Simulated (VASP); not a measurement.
# HfRu (P4mm) in VASP: notebook, part 3 of 3

VASP 6.6.1.

### 6 Single point, PBEsol (all Ru atoms moved +0.013 Å, as atom 2 along Cartesian [1 0 0])

Contents of INCAR:

```
PREC = Accurate
ENCUT = 520
EDIFF = 1E-7
ISMEAR = 0
SIGMA = 0.15
LREAL = F
LASPH = T
NELM = 100
ALGO = Fast
ISIF = 2
LWAVE = F
LCHARG = F
GGA = PS
NBANDS = 19
```

Contents of KPOINTS:

```
regular mesh
0
Gamma
  14 14 14
```

Contents of POSCAR:

```
HfRu
1.0
    3.2250000000      0.0000000000      0.0000000000
    0.0000000000      3.2250000000      0.0000000000
    0.0000000000      0.0000000000      3.2250000000
Hf Ru
1 1
Direct
    0.0000000000      0.0000000000      0.0000000000
    0.5038759690      0.5000000000      0.5000000000
```

Potentials or basis: VASP PAW PBE potentials, release 64 (Hf_pv, Ru_pv).

The run is started by

```bash
$ cat potpaw_PBE.64/Hf_pv/POTCAR potpaw_PBE.64/Ru_pv/POTCAR > POTCAR
$ mpirun -np 1 vasp_std > vasp.out
```

OUTCAR:

```text
PREC = Accurate
   ENCUT = 520
   EDIFF = 1E-7
   ISMEAR = 0
   LREAL = F
   LASPH = T
   NELM = 100
   ISIF = 2
   GGA = PS

 ion  position               nearest neighbor table
   1  0.000  0.000  0.000-   2 2.79   2 2.79   2 2.79   2 2.79   2 2.80   2 2.80   2 2.80   2 2.80

   2  0.504  0.500  0.500-   1 2.79   1 2.79   1 2.79   1 2.79   1 2.80   1 2.80   1 2.80   1 2.80

  LATTYP: Found a simple cubic cell.
 ALAT       =     3.2250000000

  Lattice vectors:

 A1 = (   3.2250000000,   0.0000000000,   0.0000000000)
 A2 = (   0.0000000000,   3.2250000000,   0.0000000000)
 A3 = (   0.0000000000,   0.0000000000,   3.2250000000)

Analysis of symmetry for initial positions (statically):
=====================================================================
 Subroutine PRICEL returns:
 Original cell was already a primitive cell.

 Routine SETGRP: Setting up the symmetry group for a
 simple cubic supercell.

 Subroutine GETGRP returns: Found  8 space group operations
 (whereof  8 operations were pure point group operations)
 out of a pool of 48 trial point group operations.

The static configuration has the point symmetry C_4v.

Analysis of symmetry for dynamics (positions and initial velocities):
=====================================================================
 Subroutine PRICEL returns:
 Original cell was already a primitive cell.

 Routine SETGRP: Setting up the symmetry group for a
 simple cubic supercell.

 Subroutine GETGRP returns: Found  8 space group operations
 (whereof  8 operations were pure point group operations)
 out of a pool of 48 trial point group operations.

The dynamic configuration has the point symmetry C_4v.

 Subroutine INISYM returns: Found  8 space group operations
 (whereof  8 operations are pure point group operations),
 and found     1 'primitive' translations

----------------------------------------------------------------------------------------

                                     Primitive cell

  volume of cell :      33.5420

  direct lattice vectors                    reciprocal lattice vectors
     3.225000000  0.000000000  0.000000000     0.310077519  0.000000000  0.000000000
     0.000000000  3.225000000  0.000000000     0.000000000  0.310077519  0.000000000
     0.000000000  0.000000000  3.225000000     0.000000000  0.000000000  0.310077519

  length of vectors
     3.225000000  3.225000000  3.225000000     0.310077519  0.310077519  0.310077519

  position of ions in fractional coordinates (direct lattice)
     0.000000000  0.000000000  0.000000000
     0.503875969  0.500000000  0.500000000

  ion indices of the primitive-cell ions
   primitive index   ion index
                 1           1
                 2           2

----------------------------------------------------------------------------------------

 KPOINTS: regular mesh

Automatic generation of k-mesh.
 Grid dimensions read from file:
 generate k-points for:   14   14   14

 Generating k-lattice:

  Cartesian coordinates                     Fractional coordinates (reciprocal lattice)
     0.022148394  0.000000000  0.000000000     0.071428571  0.000000000  0.000000000
     0.000000000  0.022148394  0.000000000     0.000000000  0.071428571  0.000000000
     0.000000000  0.000000000  0.022148394     0.000000000  0.000000000  0.071428571

  Length of vectors
     0.022148394  0.022148394  0.022148394

  Shift w.r.t. Gamma in fractional coordinates (k-lattice)
     0.000000000  0.000000000  0.000000000

 Subroutine IBZKPT returns following result:
 ===========================================

 Found    288 irreducible k-points:

 Following reciprocal coordinates:
            Coordinates               Weight
  0.000000  0.000000  0.000000      1.000000
  0.071429  0.000000  0.000000      2.000000
  0.000000  0.071429  0.000000      4.000000
  0.142857  0.000000  0.000000      2.000000
  0.000000  0.142857  0.000000      4.000000
  0.214286  0.000000  0.000000      2.000000
[... 16 lines left out ...]
  0.071429  0.000000  0.214286      8.000000
  0.285714  0.071429  0.000000      8.000000
 [... further k-points ...]
   k-points           NKPTS =    288   k-points in BZ     NKDIM =    288   number of bands    NBANDS=     19
   number of dos      NEDOS =    301   number of ions     NIONS =      2
   total plane-waves  NPLWV =  13824
   dimension x,y,z NGX =    24 NGY =   24 NGZ =   24
   dimension x,y,z NGXF=    48 NGYF=   48 NGZF=   48
   ions per type =               1   1
   NGX,Y,Z   is equivalent  to a cutoff of  12.37, 12.37, 12.37 a.u.
   NGXF,Y,Z  is equivalent  to a cutoff of  24.74, 24.74, 24.74 a.u.
 SYSTEM =  unknown system
   PREC   = accura    normal or accurate (medium, high low for compatibility)
   ISTART =      0    job   : 0-new  1-cont  2-samecut
   ICHARG =      2    charge: 1-file 2-atom 10-const
   ISPIN  =      1    spin polarized calculation?
   LNONCOLLINEAR =      F non collinear calculations
   LSORBIT =      F    spin-orbit coupling
   LASPH  =      T    aspherical Exc in radial PAW
   ENCUT  =  520.0 eV  38.22 Ry    6.18 a.u.   6.00  6.00  6.00*2*pi/ulx,y,z
   NELM   =    100;   NELMIN=  2; NELMDL= -5     # of ELM steps
   EDIFF  = 0.1E-06   stopping-criterion for ELM
   LREAL  =      F    real-space projection
   EDIFFG = 0.1E-05   stopping-criterion for IOM
   NSW    =      0    number of steps for IOM
   IBRION =     -1    ionic relax: 0-MD 1-quasi-New 2-CG
   NFREE  =      0    steps in history (QN), initial steepest desc. (CG)
   ISIF   =      2    stress and relaxation
   ISYM   =      2    0-nonsym 1-usesym 2-fastsym
   POTIM  = 0.5000    time-step for ionic-motion
   TEBEG  =    0.0;   TEEND  =   0.0 temperature during run
   PSTRESS=    0.0 pullay stress
   NELECT =      24.0000    total number of electrons
   NUPDOWN=      -1.0000    fix difference up-down
   EMIN   =  10.00;   EMAX   =-10.00  energy-range for DOS
   EFERMI =   0.00;   METHOD = LEGACY
   ISMEAR =     0;   SIGMA  =   0.15  broadening in eV -4-tet -1-fermi 0-gaus
   EFERMI_NEDOS =   21; number of points for ismear=-14 and -15
   IALGO  =     68    algorithm
   IMIX   =      4    mixing-type and parameters
     AMIX     =   0.40;   BMIX     =  1.00
     AMIX_MAG =   1.60;   BMIX_MAG =  1.00
  volume/ion in A,a.u.               =      16.77       113.18
  Fermi-wavevector in a.u.,A,eV,Ry     =   1.464251  2.767033 29.171312  2.144031
  Thomas-Fermi vector in A             =   2.580249
   LORBIT       =      0    0 simple, 1 ext, 2 COOP (PROOUT), +10 PAW based schemes
   GGA     = PS    functional components
   LHFCALC =     F    Hartree Fock is set to
   AEXX    =    0.0000 exact exchange contribution
   IVDW    =     0    specifies the selected vdW correction
   LEPSILON=     F    determine dielectric tensor
   LRPA    =     F    only Hartree local field effects (RPA)
 non-spin polarized calculation
 RMM-DIIS sequential band-by-band and
 Gauss-broadening in eV      SIGMA  =   0.15
  energy-cutoff  :      520.00
  volume of cell :       33.54
 maximum number of plane-waves:       922
 NGX is ok and might be reduce to    24
   NGX = 11   NGY = 11   NGZ = 11

 number of electron      24.0000007 magnetization

 Free energy of the ion-electron system (eV)
  ---------------------------------------------------
  ext. energy  EPLUGINS =         0.00000000
  ---------------------------------------------------
  free energy    TOTEN  =       -22.24450888 eV

  energy without entropy =      -22.23884639  energy(sigma->0) =      -22.24167764

 E-fermi :   8.5083     XC(G=0): -12.8929

 val. band max:        8.5062167642   @ k =   0.5000   0.5000   0.0714
 cond. band min:       8.5163453266   @ k =   0.1429   0.5000   0.5000
 fundamental gap:      0.0101285624
 Fermi energy:         8.5083190741

 k-point     1 :       0.0000    0.0000    0.0000
  band No.  band energies     occupation
      1     -34.0899      2.00000
      2     -34.0899      2.00000
      3     -34.0898      2.00000
      4     -21.9237      2.00000
      5     -21.9236      2.00000
      6     -21.9236      2.00000
[... 11 lines left out ...]
     18      16.9584      0.00000
     19      16.9585      0.00000

 k-point     2 :       0.0714    0.0000    0.0000
  band No.  band energies     occupation
      1     -34.0940      2.00000
      2     -34.0893      2.00000
      3     -34.0893      2.00000
      4     -21.9448      2.00000
      5     -21.9231      2.00000
      6     -21.9231      2.00000
[... 476 lines left out ...]
 k-point    24 :       0.2857    0.0714    0.0000
  band No.  band energies     occupation
      1     -34.1404      2.00000
      2     -34.0868      2.00000
      3     -34.0817      2.00000
      4     -22.1766      2.00000
      5     -21.9360      2.00000
      6     -21.9164      2.00000
[... 11 lines left out ...]
     18      14.6229      0.00000
     19      21.1934      0.00000

 [... further k-points ...]
[... 5 lines left out ...]
  --------------------------------------------------------------------------------------
  -------------------------------------------------------------------------------------
  Total       -0.8770777     -0.8760481     -0.8760481      0.0000000      0.0000000      0.0000000
  in kB      -41.8947371    -41.8455574    -41.8455574      0.0000000      0.0000000      0.0000000
  external PRESSURE =     -41.8619507 kB  Pullay stress =       0.0000000 kB

 VOLUME and BASIS-vectors are now :
 -----------------------------------------------------------------------------
  energy-cutoff  :      520.00
  volume of cell :       33.54
      direct lattice vectors                 reciprocal lattice vectors
     3.225000000  0.000000000  0.000000000     0.310077519  0.000000000  0.000000000
     0.000000000  3.225000000  0.000000000     0.000000000  0.310077519  0.000000000
     0.000000000  0.000000000  3.225000000     0.000000000  0.000000000  0.310077519

 POSITION                                       TOTAL-FORCE (eV/Angst)
 -----------------------------------------------------------------------------------
      0.00000      0.00000      0.00000         0.078355      0.000000     -0.000000
      1.62500      1.61250      1.61250        -0.078355      0.000000      0.000000
 -----------------------------------------------------------------------------------
    total drift:                               -0.000434     -0.000000      0.000001

  FREE ENERGIE OF THE ION-ELECTRON SYSTEM (eV)
  ---------------------------------------------------
  free  energy   TOTEN  =       -22.2445088847 eV

  energy  without entropy=      -22.2388463941  energy(sigma->0) =      -22.24167764
```

OSZICAR:

```text
N       E                     dE             d eps       ncg     rms          rms(c)
DAV:   1     0.164153803978E+03    0.16415E+03   -0.14250E+04 10952   0.129E+03
DAV:   2    -0.190272877717E+02   -0.18318E+03   -0.17901E+03 12077   0.362E+02
DAV:   3    -0.232260732462E+02   -0.41988E+01   -0.41696E+01 12814   0.506E+01
DAV:   4    -0.232589094349E+02   -0.32836E-01   -0.32822E-01 13280   0.453E+00
DAV:   5    -0.232594371280E+02   -0.52769E-03   -0.52753E-03 12897   0.493E-01    0.650E+01
RMM:   6    -0.225447021831E+02    0.71473E+00   -0.15531E+00 11026   0.945E+00    0.319E+01
RMM:   7    -0.229757226853E+02   -0.43102E+00   -0.16681E+00 14009   0.756E+00    0.234E+01
RMM:   8    -0.222504884813E+02    0.72523E+00   -0.11057E+00 11118   0.773E+00    0.365E+00
RMM:   9    -0.222448744974E+02    0.56140E-02   -0.48693E-02 11845   0.155E+00    0.313E+00
RMM:  10    -0.222444380498E+02    0.43645E-03   -0.66565E-03 12912   0.491E-01    0.198E-01
RMM:  11    -0.222444965495E+02   -0.58500E-04   -0.91937E-04 14026   0.178E-01    0.161E-01
RMM:  12    -0.222445126421E+02   -0.16093E-04   -0.19000E-04 13979   0.856E-02    0.709E-02
RMM:  13    -0.222445076161E+02    0.50260E-05   -0.51790E-05 12932   0.530E-02    0.624E-02
RMM:  14    -0.222445085951E+02   -0.97894E-06   -0.16026E-05 15859   0.218E-02    0.512E-03
RMM:  15    -0.222445088260E+02   -0.23098E-06   -0.20181E-06 15071   0.848E-03    0.871E-03
RMM:  16    -0.222445088847E+02   -0.58614E-07   -0.44155E-07 11457   0.432E-03
   1 F= -.22244509E+02 E0= -.22241678E+02  d E =-.566249E-02
```

It took 2.7 min on 1 thread of Oxide Virtual Turin-like, shared host; peak memory 0.25 GiB.

What came out:

```
Free energy            : -22.2445 eV
Pressure               : -4.2 GPa
Largest force          : 0.078 eV/Å
Band gap on the k mesh : zero (band 12 reaches 9.22 eV, above the bottom of band 13 at 7.57 eV)
```

Forces in eV/Å, atoms in the order of the input:
```
Hf   0.078  0.000  0.000
Ru  -0.078  0.000  0.000
```

Levels at points of the mesh, in eV from the Fermi level:
| k point | band 9 | band 10 | band 11 | band 12 | band 13 | band 14 | band 15 | band 16 |
| --- | --- | --- | --- | --- | --- | --- | --- | --- |
| (0.00, 0.00, 0.00) | -5.01 | -1.66 | -1.66 | -1.66 | 2.08 | 2.08 | 5.70 | 5.70 |
| (0.50, 0.00, 0.00) | -3.32 | -1.80 | -1.80 | -0.96 | -0.93 | 1.14 | 1.45 | 1.45 |
| (0.00, 0.50, 0.00) | -3.32 | -1.81 | -1.80 | -0.96 | -0.94 | 1.14 | 1.45 | 1.45 |
| (0.50, 0.50, 0.00) | -3.20 | -3.20 | -0.01 | 0.71 | 1.22 | 1.22 | 2.84 | 5.68 |
| (0.00, 0.50, 0.50) | -3.20 | -3.20 | -0.01 | 0.71 | 1.22 | 1.22 | 2.84 | 5.67 |
| (0.50, 0.50, 0.50) | -3.00 | -1.86 | -1.86 | -1.86 | 0.07 | 0.07 | 6.31 | 6.31 |

Caveat: the cell differs from its parent crystal (all Ru atoms moved +0.013 Å, as atom 2 along Cartesian [1 0 0]); the PAW data sets were made with another functional, which shifts forces and pressure a little; spin-orbit coupling is left out, which moves the levels of the heavy elements.
